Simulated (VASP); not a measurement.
# RbNa3 (I4/mmm) in VASP: a series of runs

Runs on RbNa3. Level: r2SCAN. Tasks: single point.

Everything below comes from runs of VASP 6.6.1. Logs are shortened: lines on timing, memory, paths and dates and some standing lists are left out, and cuts for length are marked.

**1. The cell of the first run**

Symmetry: I4/mmm, No. 139, tetragonal system. The conventional cell has a = 6.044 Å, b = 6.044 Å, c = 10.818 Å, α = 90.00°, β = 90.00°, γ = 90.00°. Rb (site symmetry 4/mmm) has 14 Na at 4.06 to 5.41 Å within 5.5 Å. Within 5.5 Å of Na (site symmetry -4m2) lie 4 Rb at 4.06 Å and 10 Na at 4.06 to 5.41 Å. Within 5.5 Å of Na (site symmetry 4/mmm) lie 8 Na at 4.06 Å and 6 Rb at 4.27 to 5.41 Å.

**2. Single point, r2SCAN**

Input file POSCAR:

```
RbNa3
1.0
   -3.0220870000      3.0220870000      5.4090730000
    3.0220870000     -3.0220870000      5.4090730000
    3.0220870000      3.0220870000     -5.4090730000
Rb Na
1 3
Direct
    0.0000000000      0.0000000000      0.0000000000
    0.7500000000      0.2500000000      0.5000000000
    0.2500000000      0.7500000000      0.5000000000
    0.5000000000      0.5000000000      0.0000000000
```

Input file INCAR.step1:

```
SYSTEM = RbNa3
PREC = Accurate
ENCUT = 520
ISMEAR = -1
SIGMA = 0.1
LREAL = .False.
LASPH = .True.
NELM = 100
NBANDS = 23
GGA = PE
ALGO = Normal
EDIFF = 1E-4
LWAVE = .True.
LCHARG = .False.
```

Input file INCAR.step2:

```
SYSTEM = RbNa3
PREC = Accurate
ENCUT = 520
EDIFF = 1E-7
ISMEAR = -1
SIGMA = 0.1
LREAL = .False.
LASPH = .True.
NELM = 100
ALGO = Normal
ISIF = 2
LWAVE = .False.
LCHARG = .True.
METAGGA = R2SCAN
LMIXTAU = .True.
LELF = .True.
LVHAR = .True.
NBANDS = 23
ISTART = 1
```

Input file KPOINTS:

```
regular mesh
0
Gamma
  2 2 2
  0 0 0
```

Potentials or basis: VASP PAW PBE potentials, release 64 (Rb_sv, Na_pv).

Run with:

```sh
$ cat potpaw_PBE.64/Rb_sv/POTCAR potpaw_PBE.64/Na_pv/POTCAR > POTCAR
$ cp INCAR.step1 INCAR
$ mpirun -np 1 vasp_std > vasp.out
$ cp INCAR.step2 INCAR
$ mpirun -np 1 vasp_std > vasp.out
```

OUTCAR:

```text
SYSTEM = RbNa3
   PREC = Accurate
   ENCUT = 520
   EDIFF = 1E-7
   ISMEAR = -1
   LREAL = .False.
   LASPH = .True.
   NELM = 100
   ISIF = 2
   METAGGA = R2SCAN
   ISTART = 1

 ion  position               nearest neighbor table
   1  0.000  0.000  0.000-   2 4.06   3 4.06   2 4.06   3 4.06   2 4.06   3 4.06   2 4.06   3 4.06
                             4 4.27   4 4.27   4 4.27   4 4.27
   2  0.750  0.250  0.500-   1 4.06   1 4.06   1 4.06   1 4.06
   3  0.250  0.750  0.500-   1 4.06   1 4.06   1 4.06   1 4.06
   4  0.500  0.500  0.000-   1 4.27   1 4.27   1 4.27   1 4.27

  LATTYP: Found a body centered tetragonal cell.
 ALAT       =     6.0441740000
 C/A-ratio  =     1.7898468840

  Lattice vectors:

 A1 = (  -3.0220870000,   3.0220870000,   5.4090730000)
 A2 = (   3.0220870000,  -3.0220870000,   5.4090730000)
 A3 = (   3.0220870000,   3.0220870000,  -5.4090730000)

Analysis of symmetry for initial positions (statically):
=====================================================================
 Subroutine PRICEL returns:
 Original cell was already a primitive cell.

 Routine SETGRP: Setting up the symmetry group for a
 body centered tetragonal supercell.

 Subroutine GETGRP returns: Found 16 space group operations
 (whereof 16 operations were pure point group operations)
 out of a pool of 16 trial point group operations.

The static configuration has the point symmetry D_4h.

Analysis of symmetry for dynamics (positions and initial velocities):
=====================================================================
 Subroutine PRICEL returns:
 Original cell was already a primitive cell.

 Routine SETGRP: Setting up the symmetry group for a
 body centered tetragonal supercell.

 Subroutine GETGRP returns: Found 16 space group operations
 (whereof 16 operations were pure point group operations)
 out of a pool of 16 trial point group operations.

The dynamic configuration has the point symmetry D_4h.

 Subroutine INISYM returns: Found 16 space group operations
 (whereof 16 operations are pure point group operations),
 and found     1 'primitive' translations

----------------------------------------------------------------------------------------

                                     Primitive cell

[... 68 lines left out ...]
   LNONCOLLINEAR =      F non collinear calculations
   LSORBIT =      F    spin-orbit coupling
   LASPH  =      T    aspherical Exc in radial PAW
   ENCUT  =  520.0 eV  38.22 Ry    6.18 a.u.  12.82 12.82 12.82*2*pi/ulx,y,z
   NELM   =    100;   NELMIN=  2; NELMDL=  0     # of ELM steps
   EDIFF  = 0.1E-06   stopping-criterion for ELM
   LREAL  =      F    real-space projection
   EDIFFG = 0.1E-05   stopping-criterion for IOM
   NSW    =      0    number of steps for IOM
   IBRION =     -1    ionic relax: 0-MD 1-quasi-New 2-CG
   NFREE  =      0    steps in history (QN), initial steepest desc. (CG)
   ISIF   =      2    stress and relaxation
   ISYM   =      2    0-nonsym 1-usesym 2-fastsym
   POTIM  = 0.5000    time-step for ionic-motion
   TEBEG  =    0.0;   TEEND  =   0.0 temperature during run
   PSTRESS=    0.0 pullay stress
   NELECT =      30.0000    total number of electrons
   NUPDOWN=      -1.0000    fix difference up-down
   EMIN   =  10.00;   EMAX   =-10.00  energy-range for DOS
   EFERMI =   0.00;   METHOD = LEGACY
   ISMEAR =    -1;   SIGMA  =   0.10  broadening in eV -4-tet -1-fermi 0-gaus
   EFERMI_NEDOS =   21; number of points for ismear=-14 and -15
   IALGO  =     38    algorithm
   IMIX   =      4    mixing-type and parameters
     AMIX     =   0.40;   BMIX     =  1.00
     AMIX_MAG =   1.60;   BMIX_MAG =  1.00
  volume/ion in A,a.u.               =      49.40       333.38
  Fermi-wavevector in a.u.,A,eV,Ry     =   0.873339  1.650372 10.377456  0.762722
  Thomas-Fermi vector in A             =   1.992716
   LORBIT       =      0    0 simple, 1 ext, 2 COOP (PROOUT), +10 PAW based schemes
   METAGGA = R2SCAN    functional components
   LHFCALC =     F    Hartree Fock is set to
   AEXX    =    0.0000 exact exchange contribution
   IVDW    =     0    specifies the selected vdW correction
   LEPSILON=     F    determine dielectric tensor
   LRPA    =     F    only Hartree local field effects (RPA)
 non-spin polarized calculation
  energy-cutoff  :      520.00
  volume of cell :      197.60
 maximum number of plane-waves:      5372
 NGX is ok and might be reduce to    54
   NGX = 25   NGY = 25   NGZ = 25

 number of electron      29.9999998 magnetization

 Free energy of the ion-electron system (eV)
  ---------------------------------------------------
  ext. energy  EPLUGINS =         0.00000000
  ---------------------------------------------------
  free energy    TOTEN  =       -24.75376653 eV

  energy without entropy =      -24.70406267  energy(sigma->0) =      -24.72891460

 E-fermi :   0.4899     XC(G=0):  -6.4970

 val. band max:       -0.3965276246   @ k =   0.5000   0.5000   0.0000
 cond. band min:       0.5170872394   @ k =   0.5000   0.5000   0.0000
 fundamental gap:      0.9136148640
 Fermi energy:         0.4899041122

 k-point     1 :       0.0000    0.0000    0.0000
  band No.  band energies     occupation
      1     -29.4471      2.00000
      2     -26.0677      2.00000
      3     -26.0669      2.00000
      4     -26.0551      2.00000
      5     -26.0550      2.00000
      6     -26.0513      2.00000
[... 93 lines left out ...]
     22       4.6196      0.00000
     23       6.1961      0.00000

------------------------ aborting loop because EDIFF is reached ----------------------------------------

  FORCE on cell =-STRESS in cart. coord.  units (eV):
  Direction    XX          YY          ZZ          XY          YZ          ZX
  --------------------------------------------------------------------------------------
  -------------------------------------------------------------------------------------
  Total        0.3424974      0.3424974     -1.0281516      0.0000000     -0.0000000     -0.0000000
  in kB        2.7769694      2.7769694     -8.3362547      0.0000000     -0.0000000     -0.0000000
  external PRESSURE =      -0.9274386 kB  Pullay stress =       0.0000000 kB

 VOLUME and BASIS-vectors are now :
 -----------------------------------------------------------------------------
  energy-cutoff  :      520.00
  volume of cell :      197.60
      direct lattice vectors                 reciprocal lattice vectors
    -3.022087000  3.022087000  5.409073000     0.000000000  0.165448579  0.092437281
     3.022087000 -3.022087000  5.409073000     0.165448579  0.000000000  0.092437281
     3.022087000  3.022087000 -5.409073000     0.165448579  0.165448579  0.000000000

 POSITION                                       TOTAL-FORCE (eV/Angst)
 -----------------------------------------------------------------------------------
      0.00000      0.00000      0.00000        -0.000000     -0.000000      0.000000
     -0.00000      3.02209      2.70454         0.000000     -0.000000     -0.000000
      3.02209     -0.00000      2.70454         0.000000      0.000000     -0.000000
      0.00000      0.00000      5.40907        -0.000000     -0.000000      0.000000
 -----------------------------------------------------------------------------------
    total drift:                                0.000000      0.000000      0.000000

  FREE ENERGIE OF THE ION-ELECTRON SYSTEM (eV)
  ---------------------------------------------------
  free  energy   TOTEN  =       -24.7537665311 eV

  energy  without entropy=      -24.7040626680  energy(sigma->0) =      -24.72891460
```

OSZICAR.step1:

```text
N       E                     dE             d eps       ncg     rms          rms(c)
DAV:   1     0.247009712906E+03    0.24701E+03   -0.14441E+04   192   0.116E+03
DAV:   2     0.138966955640E+02   -0.23311E+03   -0.22457E+03   205   0.312E+02
DAV:   3    -0.447361827170E+01   -0.18370E+02   -0.18153E+02   248   0.100E+02
DAV:   4    -0.506299121358E+01   -0.58937E+00   -0.58875E+00   293   0.163E+01
DAV:   5    -0.507022324946E+01   -0.72320E-02   -0.72316E-02   256   0.128E+00    0.219E+00
DAV:   6    -0.506400592382E+01    0.62173E-02   -0.81261E-03   283   0.507E-01    0.133E+00
DAV:   7    -0.505997546893E+01    0.40305E-02   -0.14975E-02   268   0.553E-01    0.991E-02
DAV:   8    -0.506001925402E+01   -0.43785E-04   -0.21441E-03   265   0.251E-01    0.309E-02
DAV:   9    -0.506002609487E+01   -0.68409E-05   -0.49327E-05   171   0.499E-02
   1 F= -.50600261E+01 E0= -.50400346E+01  d E =-.399830E-01
```

Run time: 8.6 min. Hardware: 1 thread of Intel Xeon 8259CL, shared host; peak memory 0.42 GiB.

What came out:

* Free energy: -24.7538 eV
* Pressure: -0.1 GPa
* Band gap on the k mesh: zero (bands 15 and 16 overlap by 1.36 eV)

Stress tensor (GPa, compression positive):
```
 0.28  0.00  0.00
 0.00  0.28  0.00
 0.00  0.00 -0.83
```

Caveat: the k points lie up to 0.60 Å⁻¹ apart, too coarse for converged energies and pressures of a metal; the PAW data sets were made with another functional, which shifts forces and pressure a little.

**3. Single point, r2SCAN**

POSCAR is that of step 2.

Input file INCAR.step1:

```
SYSTEM = RbNa3
PREC     = Accurate       ! precision mode
ENCUT    = 520            ! plane-wave cutoff, eV
ISMEAR   = -1             ! smearing method
SIGMA    = 0.1            ! smearing width, eV
LREAL    = .FALSE.        ! projectors in reciprocal space
LASPH    = .TRUE.         ! aspherical terms in the spheres
NELM     = 80             ! most SCF steps
NBANDS   = 23             ! bands
GGA      = PE             ! functional
ALGO     = Normal         ! electronic algorithm
EDIFF    = 1E-4           ! SCF threshold, eV
LWAVE    = .TRUE.         ! write WAVECAR
LCHARG   = .FALSE.        ! write CHGCAR
```

Input file INCAR.step2:

```
SYSTEM = RbNa3
PREC     = Accurate       ! precision mode
ENCUT    = 520            ! plane-wave cutoff, eV
EDIFF    = 1E-6           ! SCF threshold, eV
ISMEAR   = -1             ! smearing method
SIGMA    = 0.1            ! smearing width, eV
LREAL    = .FALSE.        ! projectors in reciprocal space
LASPH    = .TRUE.         ! aspherical terms in the spheres
NELM     = 80             ! most SCF steps
ALGO     = Normal         ! electronic algorithm
ISIF     = 2              ! what is computed and relaxed
LWAVE    = .FALSE.        ! write WAVECAR
LCHARG   = .FALSE.        ! write CHGCAR
METAGGA  = R2SCAN         ! meta-GGA
LMIXTAU  = .TRUE.       
NBANDS   = 23             ! bands
ISTART   = 1
```

Input file KPOINTS:

```
regular mesh
0
G
  3 3 3
  0 0 0
```

Potentials or basis: VASP PAW PBE potentials, release 64 (Rb_sv, Na_pv).

Run with:

```sh
$ cat potpaw_PBE.64/Rb_sv/POTCAR potpaw_PBE.64/Na_pv/POTCAR > POTCAR
$ cp INCAR.step1 INCAR
$ mpirun -np 1 vasp_std > vasp.out
$ cp INCAR.step2 INCAR
$ mpirun -np 1 vasp_std > vasp.out
```

Wall time 8.6 min (1 thread of Intel Xeon 8259CL, shared host); peak memory 0.41 GiB.

Results (log left out):

```yaml
Free_energy: -24.4191 eV
Pressure: 0.1 GPa
Band_gap_on_the_k_mesh: zero (bands 15 and 16 overlap by 2.40 eV)
```

Stress tensor (GPa, compression positive):
```
 0.18  0.00  0.00
 0.00  0.18  0.00
 0.00  0.00 -0.19
```

Levels at points of the mesh, in eV from the Fermi level:
| k point | band 12 | band 13 | band 14 | band 15 | band 16 | band 17 | band 18 | band 19 |
| --- | --- | --- | --- | --- | --- | --- | --- | --- |
| (0.00, 0.00, 0.00) | -12.96 | -12.96 | -2.71 | 1.89 | 2.03 | 2.03 | 2.26 | 2.40 |

Caveat: the k points lie up to 0.40 Å⁻¹ apart, too coarse for converged energies and pressures of a metal; the PAW data sets were made with another functional, which shifts forces and pressure a little.

**4. Single point, r2SCAN**

POSCAR is that of step 3.

Input file INCAR.step1:

```
PREC = Accurate ; ENCUT = 520
ISMEAR = -1 ; SIGMA = 0.1
LREAL = False ; LASPH = True
NELM = 60 ; NBANDS = 23
GGA = PE ; ALGO = Normal
EDIFF = 1E-4 ; LWAVE = True
LCHARG = False
```

Input file INCAR.step2:

```
PREC = Accurate ; ENCUT = 520
EDIFF = 1E-6 ; ISMEAR = -1
SIGMA = 0.1 ; LREAL = False
LASPH = True ; NELM = 60
ALGO = Normal ; ISIF = 2
LWAVE = False ; LCHARG = False
METAGGA = R2SCAN ; LMIXTAU = True
NBANDS = 23 ; ISTART = 1
```

Input file KPOINTS:

```
Automatic mesh
0
Gamma
  4 4 4
```

Potentials or basis: VASP PAW PBE potentials, release 64 (Rb_sv, Na_pv).

Run with:

```sh
$ cat potpaw_PBE.64/Rb_sv/POTCAR potpaw_PBE.64/Na_pv/POTCAR > POTCAR
$ cp INCAR.step1 INCAR
$ mpirun -np 1 vasp_std > vasp.out
$ cp INCAR.step2 INCAR
$ mpirun -np 1 vasp_std > vasp.out
```

OUTCAR:

```text
PREC = Accurate
   ENCUT = 520
   EDIFF = 1E-6
   ISMEAR = -1
   LREAL = False
   LASPH = True
   NELM = 60
   ISIF = 2
   METAGGA = R2SCAN
   ISTART = 1

 ion  position               nearest neighbor table
   1  0.000  0.000  0.000-   2 4.06   3 4.06   2 4.06   3 4.06   2 4.06   3 4.06   2 4.06   3 4.06
                             4 4.27   4 4.27   4 4.27   4 4.27
   2  0.750  0.250  0.500-   1 4.06   1 4.06   1 4.06   1 4.06
   3  0.250  0.750  0.500-   1 4.06   1 4.06   1 4.06   1 4.06
   4  0.500  0.500  0.000-   1 4.27   1 4.27   1 4.27   1 4.27

  LATTYP: Found a body centered tetragonal cell.
 ALAT       =     6.0441740000
 C/A-ratio  =     1.7898468840

  Lattice vectors:

 A1 = (  -3.0220870000,   3.0220870000,   5.4090730000)
 A2 = (   3.0220870000,  -3.0220870000,   5.4090730000)
 A3 = (   3.0220870000,   3.0220870000,  -5.4090730000)

Analysis of symmetry for initial positions (statically):
=====================================================================
 Subroutine PRICEL returns:
 Original cell was already a primitive cell.

 Routine SETGRP: Setting up the symmetry group for a
 body centered tetragonal supercell.

 Subroutine GETGRP returns: Found 16 space group operations
 (whereof 16 operations were pure point group operations)
 out of a pool of 16 trial point group operations.

The static configuration has the point symmetry D_4h.

Analysis of symmetry for dynamics (positions and initial velocities):
=====================================================================
 Subroutine PRICEL returns:
 Original cell was already a primitive cell.

 Routine SETGRP: Setting up the symmetry group for a
 body centered tetragonal supercell.

 Subroutine GETGRP returns: Found 16 space group operations
 (whereof 16 operations were pure point group operations)
 out of a pool of 16 trial point group operations.
[... 108 lines left out ...]
   ISMEAR =    -1;   SIGMA  =   0.10  broadening in eV -4-tet -1-fermi 0-gaus
   EFERMI_NEDOS =   21; number of points for ismear=-14 and -15
   IALGO  =     38    algorithm
   IMIX   =      4    mixing-type and parameters
     AMIX     =   0.40;   BMIX     =  1.00
     AMIX_MAG =   1.60;   BMIX_MAG =  1.00
  volume/ion in A,a.u.               =      49.40       333.38
  Fermi-wavevector in a.u.,A,eV,Ry     =   0.873339  1.650372 10.377456  0.762722
  Thomas-Fermi vector in A             =   1.992716
   LORBIT       =      0    0 simple, 1 ext, 2 COOP (PROOUT), +10 PAW based schemes
   METAGGA = R2SCAN    functional components
   LHFCALC =     F    Hartree Fock is set to
   AEXX    =    0.0000 exact exchange contribution
   IVDW    =     0    specifies the selected vdW correction
   LEPSILON=     F    determine dielectric tensor
   LRPA    =     F    only Hartree local field effects (RPA)
 non-spin polarized calculation
  energy-cutoff  :      520.00
  volume of cell :      197.60
 maximum number of plane-waves:      5372
 NGX is ok and might be reduce to    54
   NGX = 25   NGY = 25   NGZ = 25

 number of electron      29.9999998 magnetization

 Free energy of the ion-electron system (eV)
  ---------------------------------------------------
  ext. energy  EPLUGINS =         0.00000000
  ---------------------------------------------------
  free energy    TOTEN  =       -24.40008413 eV

  energy without entropy =      -24.32336607  energy(sigma->0) =      -24.36172510

 E-fermi :   0.1999     XC(G=0):  -6.4983

 val. band max:        0.1905140098   @ k =   0.2500   0.2500   0.2500
 cond. band min:       0.2586414849   @ k =   0.5000   0.5000   0.2500
 fundamental gap:      0.0681274750
 Fermi energy:         0.1999287282

 k-point     1 :       0.0000    0.0000    0.0000
  band No.  band energies     occupation
      1     -29.4034      2.00000
      2     -26.1262      2.00000
      3     -26.1255      2.00000
      4     -26.1196      2.00000
      5     -26.1195      2.00000
      6     -26.1157      2.00000
[... 327 lines left out ...]
     22       4.6481      0.00000
     23       6.2036      0.00000

------------------------ aborting loop because EDIFF is reached ----------------------------------------

  FORCE on cell =-STRESS in cart. coord.  units (eV):
  Direction    XX          YY          ZZ          XY          YZ          ZX
  --------------------------------------------------------------------------------------
  -------------------------------------------------------------------------------------
  Total        0.1154689      0.1154689      0.0431160      0.0000000      0.0000000      0.0000000
  in kB        0.9362217      0.9362217      0.3495849      0.0000000      0.0000000      0.0000000
  external PRESSURE =       0.7406761 kB  Pullay stress =       0.0000000 kB

 VOLUME and BASIS-vectors are now :
 -----------------------------------------------------------------------------
  energy-cutoff  :      520.00
  volume of cell :      197.60
      direct lattice vectors                 reciprocal lattice vectors
    -3.022087000  3.022087000  5.409073000     0.000000000  0.165448579  0.092437281
     3.022087000 -3.022087000  5.409073000     0.165448579  0.000000000  0.092437281
     3.022087000  3.022087000 -5.409073000     0.165448579  0.165448579  0.000000000

 POSITION                                       TOTAL-FORCE (eV/Angst)
 -----------------------------------------------------------------------------------
      0.00000      0.00000      0.00000         0.000000      0.000000      0.000000
     -0.00000      3.02209      2.70454        -0.000000      0.000000     -0.000000
      3.02209     -0.00000      2.70454         0.000000     -0.000000     -0.000000
      0.00000      0.00000      5.40907         0.000000      0.000000      0.000000
 -----------------------------------------------------------------------------------
    total drift:                                0.000000      0.000000      0.000000

  FREE ENERGIE OF THE ION-ELECTRON SYSTEM (eV)
  ---------------------------------------------------
  free  energy   TOTEN  =       -24.4000841325 eV

  energy  without entropy=      -24.3233660726  energy(sigma->0) =      -24.36172510
```

Run time: 14 min. Hardware: 1 thread of Intel Xeon 8259CL, shared host; peak memory 0.43 GiB.

What came out:

| Property | Result |
| --- | --- |
| Free energy | -24.4001 eV |
| Pressure | 0.1 GPa |
| Band gap on the k mesh | zero (bands 15 and 16 overlap by 2.01 eV) |

Caveat: the PAW data sets were made with another functional, which shifts forces and pressure a little.

**5. Summary**

| k mesh | gap on the mesh (eV) | pressure (GPa) |
| --- | --- | --- |
| 2 × 2 × 2 | none | -0.1 |
| 3 × 3 × 3 | none | 0.1 |
| 4 × 4 × 4 | none | 0.1 |

Alike in all rows: task single point; level r2SCAN; potentials or basis VASP PAW PBE potentials, release 64 (Rb_sv, Na_pv); no spin polarisation; cell as given; cutoff (eV) 520; smearing fermi-dirac 0.1 eV.

Caveats: some runs use coarse meshes; the PAW data sets were made with another functional, which shifts forces and pressure a little.

Absolute energies hang on the potentials; compare differences alone.

The gap in the log of VASP goes by the Fermi energy; the results here count the filled bands.